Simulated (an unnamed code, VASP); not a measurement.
# Cross-check of BN between VASP and the unnamed code

One calculation is typed for both programs; each brings its own data sets. How far apart do they land? The structure shown comes from an earlier run, which isn't shown and may have moved the atoms alone.

Main program and level: unnamed code; plane waves, with VASP 6.6.1 beside it; LDA.

## (1) Starting point

Symmetry: F-43m, No. 216, cubic system. Conventional cell: a = 3.582 Å, b = 3.582 Å, c = 3.582 Å, α = 90.00°, β = 90.00°, γ = 90.00°. Nearest to B lie 4 N at 1.55 Å. Nearest to N lie 4 B at 1.55 Å. Farther neighbours and most contacts between anions are not listed.

## (2) the unnamed code: elastic constants, LDA

Unnamed-code runs on norm-conserving files, of PseudoDojo where its log says so.

Elastic constants are differences of stresses under small strains, so they test the stress and the mesh.

input.yaml

```yaml
crystal:
  lattice:
    - [-1.7908132258, 0.0, 1.7908132258]
    - [0.0, 1.7908132258, 1.7908132258]
    - [-1.7908132258, 1.7908132258, 0.0]
  atoms:
    - { symbol: B, position: [0.0, 0.0, 0.0] }
    - { symbol: "N", position: [0.75, 0.75, 0.75] }
kpoints:
  mp_grid: { grid: [12, 12, 12] }
hamiltonian:
  xc: lda
  pseudopotentials: { kind: nc, accuracy: standard }
scf:
  occupations: { method: fixed }
output:
  forces: true
  stress: true
  eigenvalues: true
basis:
  ecutwfc: 1387.781
elastic:
  mode: relaxed_ion
```

Started as:

```console
$ dft run input.yaml --threads 4 --pin off --max-ram 8192MiB --backend cpu --events-out ev --progress --plain --runs-dir out
```

The log of the run:

```text
Engine: dft, x86_64-unknown-linux-gnu
Pseudopotentials: kind: nc
Pseudopotential: B, nc, valence charge 3, recommended cutoff 1034.032677 eV (normal), B.nc.paw (PseudoDojo's, or run here from an input of PseudoDojo's; its table is named by hamiltonian.pseudopotentials.accuracy)
Pseudopotential: N, nc, valence charge 5, recommended cutoff 1142.878222 eV (normal), N.nc.paw (PseudoDojo's, or run here from an input of PseudoDojo's; its table is named by hamiltonian.pseudopotentials.accuracy)
Functional definition: SPW92
  exchange = slater_x
  correlation = pw_c
Crystal: 2 atoms, lattice volume = 11.486 Å³
Basis set: ecut = 1387.781 eV, 1363 PW (Γ)
Bands: 8, of which v1, the nominal top of the filled ones, is band 4 counted from 1 (3 counted from 0)
Symmetry: 24 space group operations
Space group: F-43m (ITA 216), of the structure as read, at distance tolerance 2.3e-5 Å
k-points: 72 of 1728 (time reversal used)
Non-local potential: B, projectors of the file, l = 0: 2, l = 1: 2
Non-local potential: N, projectors of the file, l = 0: 2, l = 1: 2
Initial density: superposition of atomic densities (chi_scale 0.1, normalization cell, long waves kept (reshape's long-wave potential 0.00 eV rms))
Initial wavefunctions: pseudopotential atomic-orbital guess
Functional: x = slater, c = lda
SCF iter   1: F=—  HF=-366.180426 eV  |F-HF|=—  |Δ(HF+E_count)|=         —  Δρ=1.58e-1  dr2=2.27e0  ethr=3.10e-3  ⟨swp⟩=5.2  Hψ=3744  notcnv=0  defer=109
preconditioner: auto → none  [insulator: Δε(μ)=5.980 eV  Ē_g=20.691 eV  n_scr=0 (ndim 8)  ℏωp=31.0 eV  f_vac=0.000  ε∞_Penn≈3.2]
SCF iter   2: F=—  HF=-365.425665 eV  |F-HF|=—  |Δ(HF+E_count)|=   7.55e-1  Δρ=6.24e-2  dr2=2.57e-1  ethr=3.10e-3  ⟨swp⟩=2.3  Hψ=1659  notcnv=0  defer=110
SCF iter   3: F=—  HF=-365.347585 eV  |F-HF|=—  |Δ(HF+E_count)|=   7.81e-2  Δρ=2.14e-2  dr2=3.35e-2  ethr=3.10e-3  ⟨swp⟩=3.4  Hψ=1017  notcnv=0  defer=126
SCF iter   4: F=—  HF=-365.336919 eV  |F-HF|=—  |Δ(HF+E_count)|=   1.07e-2  Δρ=2.79e-3  dr2=3.07e-4  ethr=4.19e-4  ⟨swp⟩=3.7  Hψ=1092  notcnv=0  defer=135
SCF iter   5: F=—  HF=-365.336873 eV  |F-HF|=—  |Δ(HF+E_count)|=   4.60e-5  Δρ=1.74e-4  dr2=1.25e-6  ethr=3.83e-6  ⟨swp⟩=2.0  Hψ=714  notcnv=0  defer=135
SCF iter   6: F=—  HF=-365.336874 eV  |F-HF|=—  |Δ(HF+E_count)|=   7.94e-7  Δρ=2.84e-5  dr2=1.54e-8  ethr=1.56e-8  ⟨swp⟩=2.0  Hψ=797  notcnv=0  defer=32
SCF iter   7: F=—  HF=-365.336874 eV  |F-HF|=—  |Δ(HF+E_count)|=   1.83e-9  Δρ=1.05e-5  dr2=2.90e-9  ethr=1.93e-10  ⟨swp⟩=2.6  Hψ=860  notcnv=0  defer=32
SCF iter   8: F=—  HF=-365.336874 eV  |F-HF|=—  |Δ(HF+E_count)|=  9.39e-10  Δρ=2.94e-6  dr2=2.28e-10  ethr=3.62e-11  ⟨swp⟩=1.0  Hψ=576  notcnv=0  defer=32
SCF iter   9: F=—  HF=-365.336874 eV  |F-HF|=—  |Δ(HF+E_count)|=  7.47e-11  Δρ=2.80e-7  dr2=2.05e-12  ethr=2.85e-12  ⟨swp⟩=1.4  Hψ=637  notcnv=0  defer=32
SCF iter  10: F=-365.336874 eV  HF=-365.336874 eV  |F-HF|=5.68e-14  |Δ(HF+E_count)|=  5.68e-14  Δρ=1.13e-8  dr2=3.25e-15  ethr=1.00e-12  ⟨swp⟩=7.1  Hψ=3030  notcnv=0
SCF 1 converged in 10 iterations: F = -365.336874 eV  dr2 = 3.25e-15
Crystal: 2 atoms, lattice volume = 11.440 Å³
Symmetry: 8 space group operations
k-points: 163 of 1728 (time reversal used)
Initial density: handed on by an earlier stage of this run
Initial wavefunctions: those handed on with the density
iter 1 solved again at ethr=1.60e-6 eV; its pass at ethr=3.10e-3 eV (dr2=1.28e-4 eV) is discarded
SCF iter   1: F=—  HF=-365.336450 eV  |F-HF|=—  |Δ(HF+E_count)|=         —  Δρ=1.23e-3  dr2=1.32e-4  ethr=1.60e-6  ⟨swp⟩=2.3  Hψ=10211  notcnv=0  defer=245
preconditioner: auto → none  [insulator: Δε(μ)=4.399 eV  Ē_g=20.346 eV  n_scr=0 (ndim 8)  ℏωp=31.1 eV  f_vac=0.000  ε∞_Penn≈3.3]
SCF iter   2: F=—  HF=-365.336406 eV  |F-HF|=—  |Δ(HF+E_count)|=   4.38e-5  Δρ=4.38e-4  dr2=1.49e-5  ethr=1.60e-6  ⟨swp⟩=2.5  Hψ=2017  notcnv=0  defer=125
SCF iter   3: F=—  HF=-365.336401 eV  |F-HF|=—  |Δ(HF+E_count)|=   5.21e-6  Δρ=1.52e-4  dr2=1.80e-6  ethr=1.86e-7  ⟨swp⟩=1.9  Hψ=1781  notcnv=0
SCF iter   4: F=—  HF=-365.336401 eV  |F-HF|=—  |Δ(HF+E_count)|=   2.36e-7  Δρ=2.16e-5  dr2=1.46e-8  ethr=2.25e-8  ⟨swp⟩=2.1  Hψ=1968  notcnv=0
SCF iter   5: F=—  HF=-365.336401 eV  |F-HF|=—  |Δ(HF+E_count)|=   6.19e-8  Δρ=7.16e-7  dr2=2.42e-11  ethr=1.82e-10  ⟨swp⟩=1.0  Hψ=1312  notcnv=0
SCF iter   6: F=—  HF=-365.336401 eV  |F-HF|=—  |Δ(HF+E_count)|=  2.31e-11  Δρ=1.88e-7  dr2=9.52e-13  ethr=3.03e-13 (applied; sched 1.00e-12)  ⟨swp⟩=2.0  Hψ=1952  notcnv=0
SCF iter   7: F=-365.336401 eV  HF=-365.336401 eV  |F-HF|=1.14e-13  |Δ(HF+E_count)|=  5.68e-14  Δρ=5.18e-8  dr2=8.53e-14  ethr=1.00e-12  ⟨swp⟩=4.9  Hψ=4311  notcnv=0
SCF 2 converged in 7 iterations: F = -365.336401 eV  dr2 = 8.53e-14
Crystal: 2 atoms, lattice volume = 11.532 Å³
iter 1 solved again at ethr=1.11e-10 eV; its pass at ethr=3.10e-3 eV (dr2=8.86e-9 eV) is discarded
[...]
SCF 13 converged in 8 iterations: F = -365.336805 eV  dr2 = 1.38e-15
relax step   1: F+E_penalty+E_count = -365.33680459 eV  Δ(F+E_penalty+E_count) = +0.000e0 eV  max|allowed force component| = 5.648e-3 eV/Å  Δτ_max = 0.0000 Å  (8 SCF iters, accepted)
[...]
relax step   2: F+E_penalty+E_count = -365.33680522 eV  Δ(F+E_penalty+E_count) = -6.227e-7 eV  max|allowed force component| = 2.373e-9 eV/Å  Δτ_max = 0.0001 Å  (6 SCF iters, accepted)
[...]
relax step   1: F+E_penalty+E_count = -365.33659707 eV  Δ(F+E_penalty+E_count) = +0.000e0 eV  max|allowed force component| = 1.130e-2 eV/Å  Δτ_max = 0.0000 Å  (8 SCF iters, accepted)
[...]
relax step   2: F+E_penalty+E_count = -365.33659956 eV  Δ(F+E_penalty+E_count) = -2.491e-6 eV  max|allowed force component| = 2.315e-7 eV/Å  Δτ_max = 0.0002 Å  (6 SCF iters, accepted)
iter 1 solved again at ethr=1.00e-12 eV; its pass at ethr=3.10e-3 eV (dr2=1.84e-14 eV) is discarded
SCF iter   1: F=—  HF=-365.336600 eV  |F-HF|=—  |Δ(HF+E_count)|=         —  Δρ=2.78e-8  dr2=1.59e-14  ethr=1.00e-12  ⟨swp⟩=1.8  Hψ=16191  notcnv=0
SCF iter   2: F=-365.336600 eV  HF=-365.336600 eV  |F-HF|=2.84e-13  |Δ(HF+E_count)|=  2.84e-13  Δρ=1.34e-8  dr2=3.65e-15  ethr=1.00e-12  ⟨swp⟩=4.3  Hψ=6817  notcnv=0
SCF 18 converged in 2 iterations: F = -365.336600 eV  dr2 = 3.65e-15
SCF converged after 10 iterations
Free energy (F): -365.336874 eV
Harris-Foulkes:  -365.336874 eV  (|F-HF|=5.68e-14)
Internal energy: -365.336874 eV  (E = F + TS)
E sigma→0 (E₀):  -365.336874 eV
Fermi energy:    11.358324 eV
--- Per-component energies (eV) ---
  E_band       = 27.185807
  E_kinetic    = 259.278937
  E_local      = -159.229440  (includes V_loc(G=0)·N_el)
  E_nonlocal   = -32.227734
  E_hartree    = 47.541618
  E_xc         = -118.976181
  E_vxc        = -135.719191  (∫ρ·V_xc dr)
  E_ewald      = -361.724073
  E_smearing   = -0.000000  (= −TS)
  E_closure    = -0.000000  (closes the sum)
  Σ components = -365.336874   (vs F -365.336874, Δ=0.00e0)
--- Forces (eV/Å), atoms counted from 1 ---
  atom   1  B      0.00000000     0.00000000    -0.00000000
  atom   2  N      0.00000000    -0.00000000     0.00000000
  max |Σ_I F_I| component: 2.66e-16 eV/Å
--- Stress (GPa, compression-positive) ---
       -0.001192      -0.000000       0.000000
        0.000000      -0.001192       0.000000
        0.000000       0.000000      -0.001192
  P = ⅓ Tr σ = -0.0012 GPa (-0.012 kbar)
--- Band table (eV; the first three rows and the last of 72) ---
  k-point 0: bands = ["-9.0206", "11.3583", "11.3583", "11.3583", "20.2388", "20.2388", "20.2388", "22.2551"]
  k-point 1: bands = ["-8.8472", "10.4389", "11.1705", "11.1705", "20.5020", "20.5203", "20.5203", "22.7672"]
  k-point 2: bands = ["-8.3325", "8.3126", "10.7146", "10.7146", "20.9295", "21.1723", "21.1723", "23.9857"]
  k-point 71: bands = ["-2.8245", "3.7302", "4.1227", "4.5989", "20.9635", "24.9688", "25.8917", "26.4736"]
--- Elastic constants: 2 strain directions × 4 members + reference (group order 24) ---
  dense FFT box of the reference and of every strained cell: 32×32×32
  strains applied: 11, 23; error gains: componentwise 1.00 (the most a stress slope's error grows in a printed constant), spectral 1.73 (1 for all six strains in a standard setting)
  C = ∂σ_k/∂η_j (tension-positive GPa; Voigt order 11 22 33 23 13 12):
       822.260    189.486    189.486      0.000      0.000      0.000
       189.486    822.260    189.486      0.000      0.000      0.000
       189.486    189.486    822.260      0.000     -0.000     -0.000
         0.000     -0.000     -0.000    477.803     -0.000     -0.000
        -0.000     -0.000     -0.000     -0.000    477.803      0.000
        -0.000      0.000      0.000     -0.000      0.000    477.803
  reference stress σ⁰ (GPa):      0.001      0.001      0.001     -0.000     -0.000     -0.000
  C* (energy form; C + prestress term) asymmetry max|C*_kj − C*_jk| = 3.335e-15 GPa — a small one proves nothing (zero by symmetry where the batch's group is 432, −43m or m−3m); a large one is finite-difference/SCF noise where every solve meets its electron count
  moduli (Voigt/Reuss/Hill, GPa): K = 400.41/400.41/400.41   G = 413.24/396.82/405.03   E = 908.70   ν = 0.122
  mechanically stable: yes (min eigenvalue of sym C = 477.80 GPa)
  strain η (Voigt 11):  stress-route row diagonal C_11 = 822.26 GPa, energy-path curvature d²(F+E_count+ΔE)/dδ²/Ω₀ = 822.27 GPa
    cells at ±δ against ±2δ: C31 189.49 and 189.51 GPa, apart by 0.00 % of the column's largest entry
         δ    σ_11 (GPa)             F (eV)   n_scf  n_hpsi   n_pw
    -4.000e-3      -3.3026        -365.3364009       7   24719   1363   relax 0 steps, max|allowed force component| 9.71e-17 eV/Å
    -2.000e-3      -1.6470        -365.3367556       2   17651   1363   relax 0 steps, max|allowed force component| 2.78e-17 eV/Å
     2.000e-3       1.6420        -365.3367559       2   17589   1371   relax 0 steps, max|allowed force component| 7.63e-17 eV/Å
     4.000e-3       3.2756        -365.3364033       6   22378   1371   relax 0 steps, max|allowed force component| 7.29e-17 eV/Å
  strain η (Voigt 23):  stress-route row diagonal C_44 = 477.80 GPa, energy-path curvature d²(F+E_count+ΔE)/dδ²/Ω₀ = 477.81 GPa
    cells at ±δ against ±2δ: C44 477.81 and 477.81 GPa, apart by 0.00 % of the column's largest entry
         δ    σ_23 (GPa)             F (eV)   n_scf  n_hpsi   n_pw
    -4.000e-3      -1.9112        -365.3365996       2   25041   1369   relax 3 steps, max|allowed force component| 2.64e-7 eV/Å
    -2.000e-3      -0.9556        -365.3368052       2   24978   1369   relax 2 steps, max|allowed force component| 2.75e-7 eV/Å
     2.000e-3       0.9556        -365.3368052       2   24983   1369   relax 2 steps, max|allowed force component| 2.37e-9 eV/Å
     4.000e-3       1.9112        -365.3365996       2   24999   1369   relax 2 steps, max|allowed force component| 2.31e-7 eV/Å
```

It took 38 s on 4 threads of Intel Xeon at 2.70GHz, shared host; peak memory 0.49 GiB.

(Continued in part 2 of 2.)

[Lines on the potential files, build, host, timing and source positions are cut from VASP's logs without a mark.]

[Logs are printed without paths, hosts, clocks, repeated set-up lines and the standing remarks that a program may print on its own settings, such as how far it seeks lower states.]

[Hosts, paths, dates, database ids (printed as entryN), source tags and the programs' standing remarks are cut or masked in the printed files.]

[VASP runs that did not converge can be left out without a line of their own.]
